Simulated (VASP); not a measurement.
# LaOs2: cell size against the level of theory

How close do the usual functionals, with and without dispersion, come to the cell of LaOs2? The levels: PBEsol, LDA, PBE, r2SCAN and PBEsol + D3(BJ). The start is a cell from a database of measured crystal structures.

Calculated with VASP 6.6.1; PBEsol; plane waves and PAW (La, Os), in the first sound run; inputs show where later runs differ.

### Step 1. Starting point

Before any relaxation, the start is as follows. It takes space group Fd-3m (No. 227, cubic). The conventional cell has a = 7.743 Å, b = 7.743 Å, c = 7.743 Å, α = 90.00°, β = 90.00°, γ = 90.00°. Nearest to La lie 12 Os at 3.21 Å and 4 La at 3.35 Å. Nearest to Os lie 6 Os at 2.74 Å and 6 La at 3.21 Å. Farther neighbours are not listed.

As a file:

```
La Os
1.0
     0.00000    3.87150    3.87150
     3.87150    0.00000    3.87150
     3.87150    3.87150    0.00000
La Os
2 4
Direct
  0.00000 0.00000 0.00000
  0.25000 0.25000 0.25000
  0.62500 0.62500 0.62500
  0.12500 0.62500 0.62500
  0.62500 0.62500 0.12500
  0.62500 0.12500 0.62500
```

### Step 2. Relaxation with PBEsol

Properties are meant for the cell that this level of theory prefers, so cell and atoms are relaxed first (ISIF = 3) until forces and stress are small; EDIFFG sets the threshold. PBEsol restores the gradient expansion of exchange and is tuned for the cells of solids.

Input file INCAR:

```
SYSTEM = LaOs2
PREC = Accurate
ENCUT = 520
EDIFF = 1E-06
NELM = 100
ISMEAR = -1
SIGMA = 0.05
LREAL = .FALSE.
ALGO = Normal
GGA = PS
NBANDS = 33
LASPH = .TRUE.
LORBIT = 11
LWAVE = .FALSE.
LCHARG = .FALSE.
KPAR = 2
IBRION = 2
NSW = 60
ISIF = 3
EDIFFG = -0.01
```

Input file POSCAR:

```
LaOs2
1.0
    0.0000000000      3.8715000000      3.8715000000
    3.8715000000      0.0000000000      3.8715000000
    3.8715000000      3.8715000000      0.0000000000
La Os
2 4
Direct
    0.0000000000      0.0000000000      0.0000000000
    0.2500000000      0.2500000000      0.2500000000
    0.6250000000      0.6250000000      0.6250000000
    0.1250000000      0.6250000000      0.6250000000
    0.6250000000      0.6250000000      0.1250000000
    0.6250000000      0.1250000000      0.6250000000
```

Input file KPOINTS:

```
Automatic mesh
0
Gamma
5 5 5
0 0 0
```

Potentials, in the order of the species: La and Os (PBE family, release 64).

On the command line:

```bash
$ mpirun -np 2 vasp_std
```

The program printed:

```text
[banner, memory and clock lines left out]
running    2 mpi-ranks, on    1 nodes
 distrk:  each k-point on    1 cores,    2 groups
 distr:  one band on    1 cores,    1 groups

 POSCAR found type information on POSCAR LaOs
 POSCAR found :  2 types and       6 ions
|                                                                             |
|               ----> ADVICE to this user running VASP <----                  |
|                                                                             |
|     You enforced a specific xc type in the INCAR file but a different       |
|     [... a line on the potential file left out ...]
|     I HOPE YOU KNOW WHAT YOU ARE DOING!                                     |
|                                                                             |

 LDA part: xc-table for (Slater+PW92), standard interpolation
 POSCAR, INCAR and KPOINTS ok, starting setup
 FFT: planning ... GRIDC
 FFT: planning ... GRID_SOFT
 FFT: planning ... GRID
 WAVECAR not read
 entering main loop
       N       E                     dE             d eps       ncg     rms          rms(c)
DAV:   1     0.475342207651E+03    0.47534E+03   -0.20938E+04   668   0.239E+03
DAV:   2     0.705161970106E+02   -0.40483E+03   -0.38936E+03   796   0.403E+02
DAV:   3    -0.348707429915E+02   -0.10539E+03   -0.10229E+03   964   0.202E+02
DAV:   4    -0.616512089998E+02   -0.26780E+02   -0.26053E+02  1295   0.835E+01
DAV:   5    -0.663332836932E+02   -0.46821E+01   -0.44994E+01  1208   0.373E+01    0.288E+01
DAV:   6    -0.630308248304E+02    0.33025E+01   -0.18295E+02  1160   0.900E+01    0.857E+00
DAV:   7    -0.602569210792E+02    0.27739E+01   -0.21296E+01  1136   0.394E+01    0.588E+00
DAV:   8    -0.605368405688E+02   -0.27992E+00   -0.19915E+01  1184   0.249E+01    0.633E+00
DAV:   9    -0.595951123404E+02    0.94173E+00   -0.88800E+00  1280   0.229E+01    0.726E-01
DAV:  10    -0.596281599237E+02   -0.33048E-01   -0.34680E-01  1216   0.470E+00    0.382E-01
DAV:  11    -0.596280125606E+02    0.14736E-03   -0.12543E-02  1256   0.880E-01    0.168E-01
DAV:  12    -0.596277974088E+02    0.21515E-03   -0.42519E-03  1280   0.413E-01    0.740E-02
DAV:  13    -0.596278194201E+02   -0.22011E-04   -0.11294E-03  1296   0.233E-01    0.480E-02
DAV:  14    -0.596277934652E+02    0.25955E-04   -0.69479E-05  1232   0.608E-02    0.290E-02
DAV:  15    -0.596277914071E+02    0.20581E-05   -0.14441E-05  1288   0.205E-02    0.210E-02
DAV:  16    -0.596277886281E+02    0.27790E-05   -0.50964E-05  1240   0.454E-02    0.624E-03
DAV:  17    -0.596277898177E+02   -0.11896E-05   -0.10330E-05  1176   0.179E-02    0.469E-03
DAV:  18    -0.596277895351E+02    0.28259E-06   -0.82067E-07   488   0.985E-03
   1 F= -.59627790E+02 E0= -.59595289E+02  d E =-.596278E+02
 curvature:   0.00 expect dE= 0.000E+00 dE for cont linesearch  0.000E+00
 trial: gam= 0.00000 g(F)=  0.988E-52 g(S)=  0.446E+00 ort = 0.000E+00 (trialstep = 0.100E+01)
 search vector abs. value=  0.446E+00
 bond charge predicted
       N       E                     dE             d eps       ncg     rms          rms(c)
DAV:   1    -0.620689925291E+02   -0.24412E+01   -0.83862E+01   917   0.657E+01    0.156E+01
DAV:   2    -0.598218188100E+02    0.22472E+01   -0.95503E+00  1216   0.230E+01    0.485E+00
DAV:   3    -0.592988097709E+02    0.52301E+00   -0.15763E+00  1007   0.127E+01    0.193E+00
DAV:   4    -0.592632648382E+02    0.35545E-01   -0.57538E-01  1312   0.538E+00    0.904E-01
DAV:   5    -0.592675573494E+02   -0.42925E-02   -0.48017E-02  1264   0.211E+00    0.521E-01
DAV:   6    -0.592742668751E+02   -0.67095E-02   -0.19188E-02  1312   0.990E-01    0.417E-01
DAV:   7    -0.592768310557E+02   -0.25642E-02   -0.12540E-02  1309   0.841E-01    0.193E-01
DAV:   8    -0.592768092257E+02    0.21830E-04   -0.18814E-03  1296   0.409E-01    0.624E-02
DAV:   9    -0.592768217279E+02   -0.12502E-04   -0.35474E-04  1296   0.158E-01    0.251E-02
DAV:  10    -0.592768255217E+02   -0.37937E-05   -0.53429E-05  1288   0.678E-02    0.137E-02
DAV:  11    -0.592768258832E+02   -0.36155E-06   -0.16579E-05  1088   0.267E-02    0.536E-03
DAV:  12    -0.592768258130E+02    0.70236E-07   -0.61177E-07   464   0.112E-02
   2 F= -.59276826E+02 E0= -.59240186E+02  d E =0.350964E+00
[...]
3 F= -.59695715E+02 E0= -.59662730E+02  d E =-.679252E-01
 curvature:  -0.14 expect dE=-0.510E-04 dE for cont linesearch -0.510E-04
 ZBRENT: interpolating
 opt :   0.2988  next Energy=   -59.695764 (dE=-0.680E-01)
 bond charge predicted
       N       E                     dE             d eps       ncg     rms          rms(c)
DAV:   1    -0.596959331627E+02   -0.21866E-03   -0.46600E-03   922   0.468E-01    0.106E-01
DAV:   2    -0.596957953257E+02    0.13784E-03   -0.61148E-04  1198   0.159E-01    0.353E-02
DAV:   3    -0.596957677413E+02    0.27584E-04   -0.11585E-04  1032   0.107E-01    0.170E-02
DAV:   4    -0.596957653613E+02    0.23801E-05   -0.33182E-05  1296   0.417E-02    0.525E-03
DAV:   5    -0.596957658379E+02   -0.47662E-06   -0.14340E-06   600   0.148E-02
   4 F= -.59695766E+02 E0= -.59662762E+02  d E =-.679763E-01
 curvature:  -0.13 expect dE=-0.662E-07 dE for cont linesearch -0.662E-07
 trial: gam=-0.00107 g(F)=  0.397E-50 g(S)=  0.509E-06 ort = 0.476E-03 (trialstep = 0.860E+00)
 search vector abs. value=  0.101E-09
 reached required accuracy - stopping structural energy minimisation
```

Run time: 75 s. Hardware: 2 MPI ranks of AMD EPYC 9R45, shared host; peak memory 0.54 GiB.

Lines that name or quote the potential files are left out of all logs, and their timing lines are given in words.

Parts of OUTCAR (step 2):

```text
ion  position               nearest neighbor table
   1  0.000  0.000  0.000-   4 3.21   6 3.21   5 3.21   3 3.21   4 3.21   5 3.21   3 3.21   4 3.21
                             6 3.21   3 3.21   5 3.21   6 3.21   2 3.35   2 3.35   2 3.35   2 3.35
   2  0.250  0.250  0.250-   4 3.21   6 3.21   5 3.21   3 3.21   4 3.21   6 3.21   3 3.21   4 3.21
                             5 3.21   3 3.21   5 3.21   6 3.21   1 3.35   1 3.35   1 3.35   1 3.35
   3  0.625  0.625  0.625-   4 2.74   5 2.74   6 2.74   5 2.74   6 2.74   4 2.74   1 3.21   2 3.21
                             1 3.21   2 3.21   1 3.21   2 3.21
   4  0.125  0.625  0.625-   3 2.74   5 2.74   6 2.74   3 2.74   5 2.74   6 2.74   1 3.21   2 3.21
                             2 3.21   1 3.21   2 3.21   1 3.21
   5  0.625  0.625  0.125-   3 2.74   3 2.74   4 2.74   6 2.74   6 2.74   4 2.74   1 3.21   2 3.21
                             1 3.21   2 3.21   1 3.21   2 3.21
   6  0.625  0.125  0.625-   3 2.74   5 2.74   3 2.74   4 2.74   5 2.74   4 2.74   1 3.21   2 3.21
                             1 3.21   2 3.21   1 3.21   2 3.21

  LATTYP: Found a face centered cubic cell.
 ALAT       =     7.7430000000

 Subroutine GETGRP returns: Found 48 space group operations
 (whereof 24 operations were pure point group operations)

The static configuration has the point symmetry T_d .
 The point group associated with its full space group is O_h .

 Found     10 irreducible k-points:

   k-points           NKPTS =     10   k-points in BZ     NKDIM =     10   number of bands    NBANDS=     33

   dimension x,y,z NGX =    42 NGY =   42 NGZ =   42
   dimension x,y,z NGXF=    84 NGYF=   84 NGZF=   84

   ENCUT  =  520.0 eV  38.22 Ry    6.18 a.u.  10.18 10.18 10.18*2*pi/ulx,y,z

   NELECT =      54.0000    total number of electrons

 k-points in reciprocal lattice and weights: Automatic mesh
   0.00000000  0.00000000  0.00000000       0.008
   0.20000000  0.00000000  0.00000000       0.064
   0.40000000  0.00000000  0.00000000       0.064
   0.20000000  0.20000000  0.00000000       0.048
   0.40000000  0.20000000  0.00000000       0.192
  -0.40000000  0.20000000  0.00000000       0.192
  -0.20000000  0.20000000  0.00000000       0.096
   0.40000000  0.40000000  0.00000000       0.048
  -0.40000000  0.40000000  0.00000000       0.096
  -0.40000000  0.40000000  0.20000000       0.192

 average (electrostatic) potential at core
       1 -93.2156       2 -93.2156       3 -42.2873       4 -42.2873       5 -42.2873
       6 -42.2873

 E-fermi :   9.2276

 k-point     1 :       0.0000    0.0000    0.0000
  band No.  band energies     occupation
    ...
     19       8.4862      2.00000
     20       8.4862      2.00000
     21       8.9541      1.99162
     22       8.9541      1.99162
     23       8.9541      1.99162
     24       9.3862      0.08051
     25       9.3862      0.08051
     26       9.3862      0.08051
     27       9.4302      0.03414
     28       9.4302      0.03414
    ...

 k-point     2 :       0.2000    0.0000    0.0000
  band No.  band energies     occupation
    ...
     21       8.4129      2.00000
     22       8.7586      1.99983
     23       8.7586      1.99983
     24       9.0622      1.92936
     25       9.2716      0.58597
     26       9.2894      0.45053
     27       9.2894      0.45053
     28       9.6918      0.00019
     29       9.6918      0.00019
     30      10.0628      0.00000
    ...

 k-point     3 :       0.4000    0.0000    0.0000
  band No.  band energies     occupation
    ...
     23       8.0631      2.00000
     24       8.0631      2.00000
     25       9.1069      1.83573
     26       9.2345      0.93138
     27       9.2345      0.93138
     28       9.7918      0.00003
     29       9.7918      0.00003
     30      10.4919      0.00000
     31      10.5409      0.00000
     32      10.5409      0.00000
    ...

  Total       -0.0045916     -0.0045916     -0.0045916      0.0000000      0.0000000      0.0000000
  in kB       -0.0653943     -0.0653943     -0.0653943      0.0000000      0.0000000      0.0000000
  external PRESSURE =      -0.0653943 kB  Pullay stress =       0.0000000 kB

  energy-cutoff  :      520.00
  volume of cell :      112.49
      direct lattice vectors                 reciprocal lattice vectors
     0.000000000  3.831489153  3.831489153    -0.130497564  0.130497564  0.130497564
     3.831489153 -0.000000000  3.831489153     0.130497564 -0.130497564  0.130497564
     3.831489153  3.831489153 -0.000000000     0.130497564  0.130497564 -0.130497564

 POSITION                                       TOTAL-FORCE (eV/Angst)
 -----------------------------------------------------------------------------------
      7.66298      3.83149      3.83149        -0.000000     -0.000000     -0.000000
      1.91574      1.91574      1.91574         0.000000      0.000000      0.000000
      4.78936      4.78936      4.78936        -0.000000     -0.000000      0.000000
      4.78936      2.87362      2.87362        -0.000000     -0.000000     -0.000000
      2.87362      2.87362      4.78936        -0.000000     -0.000000     -0.000000
      2.87362      4.78936      2.87362        -0.000000     -0.000000      0.000000
 -----------------------------------------------------------------------------------
    total drift:                                0.000000      0.000000      0.000000

  FREE ENERGIE OF THE ION-ELECTRON SYSTEM (eV)
  ---------------------------------------------------
  free  energy   TOTEN  =       -59.6957658379 eV

  energy  without entropy=      -59.6297578498  energy(sigma->0) =      -59.66276184

 reached required accuracy - stopping structural energy minimisation

 total charge
# of ion       s       p       d       f       tot
--------------------------------------------------
    1        2.075   5.600   0.911   0.220   8.806
    2        2.075   5.600   0.911   0.220   8.806
    3        0.709   0.559   5.997   0.000   7.265
    4        0.709   0.559   5.997   0.000   7.265
    5        0.709   0.559   5.997   0.000   7.265
    6        0.709   0.559   5.997   0.000   7.265
--------------------------------------------------
tot          6.986  13.437  25.811   0.440  46.674

[... 3 further parts left out ...]
```

The k-mesh is coarse for a metal. The PAW data sets were made with PBE, which is usual practice but a small mismatch for other functionals. The run keeps the 48 symmetry operations of its start, so it cannot find a distortion of lower symmetry.

Step by step:

| step | energy less that of the first step (eV) | largest force (eV/Å) | pressure (GPa) | volume (Å³) |
| --- | --- | --- | --- | --- |
| 1 | 0.0000 | 0.0000 | -5.94 | 116.06 |
| 2 | 0.3510 | 0.0000 | 17.79 | 104.42 |
| 3 | -0.0679 | 0.0000 | -0.18 | 112.58 |
| 4 | -0.0680 | 0.0000 | -0.01 | 112.49 |

```csv
"conventional cell, symmetrised",before,after,change
a (Å),7.743,7.663,-1.0 %
b (Å),7.743,7.663,-1.0 %
c (Å),7.743,7.663,-1.0 %
volume (Å³/atom),19.34,18.75,-3.1 %
```

Final coordinates:

```xyz
6
Lattice="0.0000 3.8315 3.8315 3.8315 0.0000 3.8315 3.8315 3.8315 0.0000" Properties=species:S:1:pos:R:3 pbc="T T T"
La    0.0000    0.0000    0.0000
La    1.9157    1.9157    1.9157
Os    4.7894    4.7894    4.7894
Os    4.7894    2.8736    2.8736
Os    2.8736    2.8736    4.7894
Os    2.8736    4.7894    2.8736
```

Numbers from this step:

```
electrons                       : 54
bands                           : 33
irreducible k points            : 10
symmetry operations             : 48
free energy (TOTEN)             : -59.6958 eV
energy at zero smearing         : -59.6628 eV
Fermi energy                    : 9.228 eV
pressure                        : -0.006539 GPa
metallic                        : yes
SCF cycles over all ionic steps : 46
```

It ends with forces that vanish by symmetry and a pressure of -0.01 GPa. The volume lies -3.1 % from that of the database's start, which holds the thermal and zero-point expansion of its experiment. The conventional cell has a = 7.663 Å.

(Continued in part 2 of 3.)

[Lines on the potential files, build, host, timing and source positions are cut from VASP's logs without a mark.]

[Logs are printed without paths, hosts, clocks, repeated set-up lines and the standing remarks that a program may print on its own settings, such as how far it seeks lower states.]

[Hosts, paths, dates, database ids (printed as entryN), source tags and the programs' standing remarks are cut or masked in the printed files.]

[A measured line is paired with the nearest computed mode of its activity, which favours agreement.]

[In band tables of VASP the shares of atoms and orbitals are scaled to a sum of 1 inside the atoms' spheres.]
